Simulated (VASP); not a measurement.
# Cu3Pt (Pm-3m) in VASP: further runs

Runs on Cu3Pt. Level: PBE. Tasks: single point, relaxation of cell and atoms.

Program: VASP 6.6.1. These are calculated values, not measurements. Logs are shortened: lines on timing, memory, paths and dates and some standing lists are left out, and cuts for length are marked.

## (1) Starting point

The structure is cubic, space group Pm-3m (No. 221). The conventional cell has a = 3.683 Å, b = 3.683 Å, c = 3.683 Å, α = 90.00°, β = 90.00°, γ = 90.00°. Cu (site symmetry 4/mmm) has 8 Cu at 2.60 Å and 4 Pt at 2.60 Å as nearest neighbours. Around Pt (site symmetry m-3m) lie 12 Cu at 2.60 Å.

The cell comes from a database or a generator and needn't be the stable form of this composition.

## (2) Single point, PBE

INCAR

```
ALGO = Fast
EDIFF = 1E-6
ENCUT = 520
GGA = PE
ISIF = 2
ISMEAR = 0
LASPH = True
LCHARG = False
LREAL = False
LWAVE = False
NBANDS = 30
NELM = 100
PREC = Accurate
SIGMA = 0.1
```

KPOINTS

```
k-points
0
Gamma
  6 6 6
```

POSCAR

```
Cu3Pt
1.0
    3.6830920000      0.0000000000      0.0000000000
    0.0000000000      3.6830920000      0.0000000000
    0.0000000000      0.0000000000      3.6830920000
Cu Pt
3 1
Direct
    0.0000000000      0.5000000000      0.5000000000
    0.5000000000      0.5000000000      0.0000000000
    0.5000000000      0.0000000000      0.5000000000
    0.0000000000      0.0000000000      0.0000000000
```

Potentials or basis: VASP PAW PBE potentials, release 64 (Cu, Pt).

Run with:

```sh
cat potpaw_PBE.64/Cu/POTCAR potpaw_PBE.64/Pt/POTCAR > POTCAR
mpirun -np 1 vasp_std > vasp.out
```

OUTCAR:

```text
EDIFF = 1E-6
   ENCUT = 520
   GGA = PE
   ISIF = 2
   ISMEAR = 0
   LASPH = True
   LREAL = False
   NELM = 100
   PREC = Accurate

 ion  position               nearest neighbor table
   1  0.000  0.500  0.500-   2 2.60   3 2.60   4 2.60   2 2.60   4 2.60   3 2.60   4 2.60   4 2.60
                             2 2.60   3 2.60   2 2.60   3 2.60
   2  0.500  0.500  0.000-   1 2.60   3 2.60   4 2.60   1 2.60   3 2.60   3 2.60   4 2.60   3 2.60
                             1 2.60   4 2.60   1 2.60   4 2.60
   3  0.500  0.000  0.500-   1 2.60   2 2.60   4 2.60   2 2.60   4 2.60   1 2.60   2 2.60   2 2.60
                             1 2.60   4 2.60   4 2.60   1 2.60
   4  0.000  0.000  0.000-   1 2.60   2 2.60   3 2.60   1 2.60   3 2.60   1 2.60   2 2.60   1 2.60
                             2 2.60   3 2.60   3 2.60   2 2.60

  LATTYP: Found a simple cubic cell.
 ALAT       =     3.6830920000

  Lattice vectors:

 A1 = (   3.6830920000,   0.0000000000,   0.0000000000)
 A2 = (   0.0000000000,   3.6830920000,   0.0000000000)
 A3 = (   0.0000000000,   0.0000000000,   3.6830920000)

Analysis of symmetry for initial positions (statically):
=====================================================================
 Subroutine PRICEL returns:
 Original cell was already a primitive cell.

 Routine SETGRP: Setting up the symmetry group for a
 simple cubic supercell.

 Subroutine GETGRP returns: Found 48 space group operations
 (whereof 48 operations were pure point group operations)
 out of a pool of 48 trial point group operations.

The static configuration has the point symmetry O_h .

Analysis of symmetry for dynamics (positions and initial velocities):
=====================================================================
 Subroutine PRICEL returns:
 Original cell was already a primitive cell.

 Routine SETGRP: Setting up the symmetry group for a
 simple cubic supercell.

 Subroutine GETGRP returns: Found 48 space group operations
 (whereof 48 operations were pure point group operations)
 out of a pool of 48 trial point group operations.

The dynamic configuration has the point symmetry O_h .

 Subroutine INISYM returns: Found 48 space group operations
 (whereof 48 operations are pure point group operations),
 and found     1 'primitive' translations

----------------------------------------------------------------------------------------

                                     Primitive cell

  volume of cell :      49.9618

  direct lattice vectors                    reciprocal lattice vectors
     3.683092000  0.000000000  0.000000000     0.271511002  0.000000000  0.000000000
     0.000000000  3.683092000  0.000000000     0.000000000  0.271511002  0.000000000
     0.000000000  0.000000000  3.683092000     0.000000000  0.000000000  0.271511002

  length of vectors
     3.683092000  3.683092000  3.683092000     0.271511002  0.271511002  0.271511002

  position of ions in fractional coordinates (direct lattice)
     0.000000000  0.500000000  0.500000000
     0.500000000  0.500000000  0.000000000
     0.500000000  0.000000000  0.500000000
     0.000000000  0.000000000  0.000000000

  ion indices of the primitive-cell ions
   primitive index   ion index
                 1           1
                 2           2
                 3           3
                 4           4

----------------------------------------------------------------------------------------

 KPOINTS: k-points

Automatic generation of k-mesh.
 Grid dimensions read from file:
 generate k-points for:    6    6    6

 Generating k-lattice:

  Cartesian coordinates                     Fractional coordinates (reciprocal lattice)
     0.045251834  0.000000000  0.000000000     0.166666667  0.000000000  0.000000000
     0.000000000  0.045251834  0.000000000     0.000000000  0.166666667  0.000000000
     0.000000000  0.000000000  0.045251834     0.000000000  0.000000000  0.166666667

  Length of vectors
     0.045251834  0.045251834  0.045251834

  Shift w.r.t. Gamma in fractional coordinates (k-lattice)
     0.000000000  0.000000000  0.000000000

 Subroutine IBZKPT returns following result:
 ===========================================

 Found     20 irreducible k-points:

 Following reciprocal coordinates:
            Coordinates               Weight
  0.000000  0.000000  0.000000      1.000000
  0.166667  0.000000  0.000000      6.000000
  0.333333  0.000000  0.000000      6.000000
  0.500000  0.000000  0.000000      3.000000
  0.166667  0.166667  0.000000     12.000000
  0.333333  0.166667  0.000000     24.000000
[... 12 lines left out ...]
  0.500000  0.500000  0.333333      6.000000
  0.500000  0.500000  0.500000      1.000000
   k-points           NKPTS =     20   k-points in BZ     NKDIM =     20   number of bands    NBANDS=     30
   number of dos      NEDOS =    301   number of ions     NIONS =      4
   total plane-waves  NPLWV =  21952
   dimension x,y,z NGX =    28 NGY =   28 NGZ =   28
   dimension x,y,z NGXF=    56 NGYF=   56 NGZF=   56
   ions per type =               3   1
   NGX,Y,Z   is equivalent  to a cutoff of  12.64, 12.64, 12.64 a.u.
   NGXF,Y,Z  is equivalent  to a cutoff of  25.28, 25.28, 25.28 a.u.
 SYSTEM =  unknown system
   PREC   = accura    normal or accurate (medium, high low for compatibility)
   ISTART =      0    job   : 0-new  1-cont  2-samecut
   ICHARG =      2    charge: 1-file 2-atom 10-const
   ISPIN  =      1    spin polarized calculation?
   LNONCOLLINEAR =      F non collinear calculations
   LSORBIT =      F    spin-orbit coupling
   LASPH  =      T    aspherical Exc in radial PAW
   ENCUT  =  520.0 eV  38.22 Ry    6.18 a.u.   6.85  6.85  6.85*2*pi/ulx,y,z
   NELM   =    100;   NELMIN=  2; NELMDL= -5     # of ELM steps
   EDIFF  = 0.1E-05   stopping-criterion for ELM
   LREAL  =      F    real-space projection
   EDIFFG = 0.1E-04   stopping-criterion for IOM
   NSW    =      0    number of steps for IOM
   IBRION =     -1    ionic relax: 0-MD 1-quasi-New 2-CG
   NFREE  =      0    steps in history (QN), initial steepest desc. (CG)
   ISIF   =      2    stress and relaxation
   ISYM   =      2    0-nonsym 1-usesym 2-fastsym
   POTIM  = 0.5000    time-step for ionic-motion
   TEBEG  =    0.0;   TEEND  =   0.0 temperature during run
   PSTRESS=    0.0 pullay stress
   NELECT =      43.0000    total number of electrons
   NUPDOWN=      -1.0000    fix difference up-down
   EMIN   =  10.00;   EMAX   =-10.00  energy-range for DOS
   EFERMI =   0.00;   METHOD = LEGACY
   ISMEAR =     0;   SIGMA  =   0.10  broadening in eV -4-tet -1-fermi 0-gaus
   EFERMI_NEDOS =   21; number of points for ismear=-14 and -15
   IALGO  =     68    algorithm
   IMIX   =      4    mixing-type and parameters
     AMIX     =   0.40;   BMIX     =  1.00
     AMIX_MAG =   1.60;   BMIX_MAG =  1.00
  volume/ion in A,a.u.               =      12.49        84.29
  Fermi-wavevector in a.u.,A,eV,Ry     =   1.557226  2.942731 32.993502  2.424954
  Thomas-Fermi vector in A             =   2.660907
   LORBIT       =      0    0 simple, 1 ext, 2 COOP (PROOUT), +10 PAW based schemes
   GGA     = PE    functional components
   LHFCALC =     F    Hartree Fock is set to
   AEXX    =    0.0000 exact exchange contribution
   IVDW    =     0    specifies the selected vdW correction
   LEPSILON=     F    determine dielectric tensor
   LRPA    =     F    only Hartree local field effects (RPA)
 non-spin polarized calculation
 RMM-DIIS sequential band-by-band and
 Gauss-broadening in eV      SIGMA  =   0.10
  energy-cutoff  :      520.00
  volume of cell :       49.96
 maximum number of plane-waves:      1376
 NGX is ok and might be reduce to    28
   NGX = 13   NGY = 13   NGZ = 13

 number of electron      43.0000101 magnetization

 Free energy of the ion-electron system (eV)
  ---------------------------------------------------
  ext. energy  EPLUGINS =         0.00000000
  ---------------------------------------------------
  free energy    TOTEN  =       -17.81373737 eV

  energy without entropy =      -17.80457219  energy(sigma->0) =      -17.80915478

 E-fermi :   8.4106     XC(G=0): -13.0035

 val. band max:        8.3836112106   @ k =   0.0000   0.0000   0.0000
 cond. band min:       8.4142594744   @ k =   0.5000   0.5000   0.1667
 fundamental gap:      0.0306482638
 Fermi energy:         8.4106247334

 k-point     1 :       0.0000    0.0000    0.0000
  band No.  band energies     occupation
      1      -0.8625      2.00000
      2       2.9304      2.00000
      3       2.9304      2.00000
      4       3.8113      2.00000
      5       3.8113      2.00000
      6       3.8113      2.00000
[... 22 lines left out ...]
     29      20.2756      0.00000
     30      20.2756      0.00000

 k-point     2 :       0.1667    0.0000    0.0000
  band No.  band energies     occupation
      1      -0.5121      2.00000
      2       3.0765      2.00000
      3       3.0929      2.00000
      4       3.9113      2.00000
      5       3.9345      2.00000
      6       3.9345      2.00000
[... 22 lines left out ...]
     29      19.9932      0.00000
     30      20.1090      0.00000

 k-point     3 :       0.3333    0.0000    0.0000
  band No.  band energies     occupation
      1       0.4716      2.00000
      2       3.0811      2.00000
      3       3.4750      2.00000
      4       4.1679      2.00000
      5       4.2945      2.00000
      6       4.2945      2.00000
[... 22 lines left out ...]
     29      18.9725      0.00000
     30      19.9067      0.00000

 k-point     4 :       0.5000    0.0000    0.0000
  band No.  band energies     occupation
      1       1.5365      2.00000
      2       2.3772      2.00000
      3       3.7106      2.00000
      4       4.3627      2.00000
      5       4.6796      2.00000
      6       4.6796      2.00000
[... 484 lines left out ...]
     29      24.7082      0.00000
     30      24.9550      0.00000

 k-point    19 :       0.5000    0.5000    0.3333
  band No.  band energies     occupation
      1       2.8792      2.00000
      2       3.0386      2.00000
      3       3.0386      2.00000
      4       3.6105      2.00000
      5       5.2676      2.00000
      6       5.5855      2.00000
[... 22 lines left out ...]
     29      25.9044      0.00000
     30      26.0999      0.00000

 k-point    20 :       0.5000    0.5000    0.5000
  band No.  band energies     occupation
      1       2.8398      2.00000
      2       2.8398      2.00000
      3       2.8398      2.00000
      4       3.5766      2.00000
      5       5.4430      2.00000
      6       5.4430      2.00000
[... 22 lines left out ...]
     29      27.4663      0.00000
     30      27.4731      0.00000

------------------------ aborting loop because EDIFF is reached ----------------------------------------

  FORCE on cell =-STRESS in cart. coord.  units (eV):
  Direction    XX          YY          ZZ          XY          YZ          ZX
  --------------------------------------------------------------------------------------
  -------------------------------------------------------------------------------------
  Total        2.1187691      2.1187691      2.1187691      0.0000000      0.0000000      0.0000000
  in kB       67.9448441     67.9448441     67.9448441      0.0000000      0.0000000      0.0000000
  external PRESSURE =      67.9448441 kB  Pullay stress =       0.0000000 kB

 VOLUME and BASIS-vectors are now :
 -----------------------------------------------------------------------------
  energy-cutoff  :      520.00
  volume of cell :       49.96
      direct lattice vectors                 reciprocal lattice vectors
     3.683092000  0.000000000  0.000000000     0.271511002  0.000000000  0.000000000
     0.000000000  3.683092000  0.000000000     0.000000000  0.271511002  0.000000000
     0.000000000  0.000000000  3.683092000     0.000000000  0.000000000  0.271511002

 POSITION                                       TOTAL-FORCE (eV/Angst)
 -----------------------------------------------------------------------------------
      0.00000      1.84155      1.84155         0.000000      0.000000      0.000000
      1.84155      1.84155      0.00000         0.000000      0.000000      0.000000
      1.84155      0.00000      1.84155         0.000000      0.000000      0.000000
      0.00000      0.00000      0.00000         0.000000      0.000000      0.000000
 -----------------------------------------------------------------------------------
    total drift:                                0.000000      0.000000      0.000000

  FREE ENERGIE OF THE ION-ELECTRON SYSTEM (eV)
  ---------------------------------------------------
  free  energy   TOTEN  =       -17.8137373715 eV

  energy  without entropy=      -17.8045721941  energy(sigma->0) =      -17.80915478
```

Wall time 20 s (1 thread of AMD EPYC 9R45 (Zen 5), shared host); peak memory 0.14 GiB.

Results:

- Free energy: -17.8137 eV
- Pressure: 6.8 GPa
- Band gap on the k mesh: none (metal or under the smearing width)

The run has no spin-orbit coupling, so splittings on Pt are missing.

## (3) Single point, PBE

This run uses another cell than the first one, of 12.92 Å³/atom, 1.035 times its volume.

INCAR

```
PREC     = Accurate       # precision mode
ENCUT    = 520            # plane-wave cutoff, eV
EDIFF    = 1E-6           # SCF threshold, eV
ISMEAR   = 0              # smearing method
SIGMA    = 0.1            # smearing width, eV
LREAL    = False          # projectors in reciprocal space
LASPH    = True           # aspherical terms in the spheres
NELM     = 100            # most SCF steps
ALGO     = Fast           # electronic algorithm
ISIF     = 2              # what is computed and relaxed
LWAVE    = False          # write WAVECAR
LCHARG   = False          # write CHGCAR
GGA      = PE             # functional
NBANDS   = 30             # bands
```

KPOINTS

```
regular mesh
0
Gamma
  6 6 6
```

POSCAR

```
Cu3Pt
1.0
    3.7251756579      0.0000000000      0.0000000000
    0.0000000000      3.7251756579      0.0000000000
    0.0000000000      0.0000000000      3.7251756579
Cu Pt
3 1
Direct
    0.0000000000      0.5000000000      0.5000000000
    0.5000000000      0.5000000000      0.0000000000
    0.5000000000      0.0000000000      0.5000000000
    0.0000000000      0.0000000000      0.0000000000
```

Potentials or basis: VASP PAW PBE potentials, release 64 (Cu, Pt).

Run with:

```sh
cat potpaw_PBE.64/Cu/POTCAR potpaw_PBE.64/Pt/POTCAR > POTCAR
mpirun -np 1 vasp_std > vasp.out
```

Run time: 21 s. Hardware: 1 thread of AMD EPYC 9R45 (Zen 5), shared host; peak memory 0.14 GiB.

Results (log left out):

```yaml
Free_energy: -17.8514 eV
Pressure: 0.5 GPa
Band_gap_on_the_k_mesh: none (metal or under the smearing width)
```

Levels at points of the mesh, in eV from the Fermi level:
```tsv
k point	band 17	band 18	band 19	band 20	band 21	band 22	band 23	band 24	band 25	band 26
(0.00, 0.00, 0.00)	-0.59	-0.59	-0.04	-0.04	-0.04	2.01	2.01	2.01	7.12	8.84
(0.50, 0.00, 0.00)	-1.68	-1.52	-1.36	-1.12	-0.99	-0.09	6.72	6.72	7.60	7.60
(0.50, 0.50, 0.00)	-1.74	-1.67	-1.40	-1.40	0.02	0.02	0.87	1.82	9.15	10.27
(0.50, 0.50, 0.50)	-0.70	-0.70	-0.66	-0.43	-0.43	-0.23	-0.23	-0.23	3.76	5.45
```

The run has no spin-orbit coupling, so splittings on Pt are missing.

## (4) Relaxation of cell and atoms, PBE

INCAR

```
PREC = Accurate ; ENCUT = 600
EDIFF = 1E-6 ; ISMEAR = 0
SIGMA = 0.1 ; LREAL = False
LASPH = True ; NELM = 100
ALGO = Fast ; ISIF = 3
LWAVE = False ; LCHARG = False
GGA = PE ; IBRION = 2
NSW = 60 ; EDIFFG = -0.04
```

KPOINTS

```
Automatic mesh
0
Gamma
  6 6 6
```

POSCAR

```
Cu3Pt
1.0
    3.6830920000      0.0000000000      0.0000000000
    0.0000000000      3.6830920000      0.0000000000
    0.0000000000      0.0000000000      3.6830920000
Cu Pt
3 1
Direct
    0.0000000000      0.5000000000      0.5000000000
    0.5000000000      0.5000000000      0.0000000000
    0.5000000000      0.0000000000      0.5000000000
    0.0000000000      0.0000000000      0.0000000000
```

Run with:

```sh
cat potpaw_PBE.64/Cu/POTCAR potpaw_PBE.64/Pt/POTCAR > POTCAR
mpirun -np 1 vasp_std > vasp.out
```

It took 72 s on 1 thread of AMD EPYC 9R45 (Zen 5), shared host; peak memory 0.16 GiB.

Results (log left out):

| Property | Result |
| --- | --- |
| Free energy | -17.8514 eV |
| Relaxed volume | 12.95 Å³/atom |
| Relaxed cell | a = 3.728 Å, b = 3.728 Å, c = 3.728 Å, α = 90.00°, β = 90.00°, γ = 90.00° |
| Space group after relaxing (to 0.05 Å) | Pm-3m (No. 221) |
| Energy gained by relaxing | 9.3 meV/atom |
| Ionic steps | 4 |
| Pressure after relaxing | 0.1 GPa |
| Band gap on the k mesh | none (metal or under the smearing width) |

Step by step:
| step | energy change (eV) | largest force (eV/Å) | pressure (GPa) | volume (Å³) |
| --- | --- | --- | --- | --- |
| 1 | 0.0000 | 0.0000 | 6.77 | 49.96 |
| 2 | 0.0021 | 0.0000 | -7.38 | 53.88 |
| 3 | -0.0371 | 0.0000 | -0.50 | 51.94 |
| 4 | -0.0373 | 0.0000 | 0.13 | 51.80 |

Final structure:
```cif
data_structure
_symmetry_space_group_name_H-M 'P 1'
_symmetry_Int_Tables_number 1
_cell_length_a 3.7277
_cell_length_b 3.7277
_cell_length_c 3.7277
_cell_angle_alpha 90.000
_cell_angle_beta 90.000
_cell_angle_gamma 90.000
_cell_volume 51.80
loop_
_atom_site_label
_atom_site_type_symbol
_atom_site_fract_x
_atom_site_fract_y
_atom_site_fract_z
_atom_site_occupancy
Cu1 Cu 0.00000 0.50000 0.50000 1
Cu2 Cu 0.50000 0.50000 0.00000 1
Cu3 Cu 0.50000 0.00000 0.50000 1
Pt1 Pt 0.00000 0.00000 0.00000 1
```

Levels at points of the mesh, in eV from the Fermi level:
| k point | band 18 | band 19 | band 20 | band 21 | band 22 | band 23 | band 24 | band 25 |
| --- | --- | --- | --- | --- | --- | --- | --- | --- |
| (0.00, 0.00, 0.00) | -0.59 | -0.04 | -0.04 | -0.04 | 2.01 | 2.01 | 2.01 | 7.11 |
| (0.50, 0.00, 0.00) | -1.52 | -1.35 | -1.12 | -0.99 | -0.09 | 6.71 | 6.71 | 7.60 |
| (0.50, 0.50, 0.00) | -1.67 | -1.39 | -1.39 | 0.02 | 0.02 | 0.87 | 1.82 | 9.14 |
| (0.50, 0.50, 0.50) | -0.69 | -0.65 | -0.43 | -0.43 | -0.23 | -0.23 | -0.23 | 3.75 |

The run has no spin-orbit coupling, so splittings on Pt are missing.

## (5) Overview

| task | cell | cutoff (eV) | gap on the mesh (eV) | pressure (GPa) |
| --- | --- | --- | --- | --- |
| single point | Pm-3m, 12.49 Å³/atom | 520 | none | 6.8 |
| single point | Pm-3m, 12.92 Å³/atom | 520 | none | 0.5 |
| relaxation of cell and atoms | relaxed | 600 | none | 0.1 |

Alike in all rows: level PBE; potentials or basis VASP PAW PBE potentials, release 64 (Cu, Pt); no spin polarisation; k mesh 6 × 6 × 6; smearing gaussian 0.1 eV.

Total energies depend on the potentials used, so only differences within one code and one set of settings carry meaning.
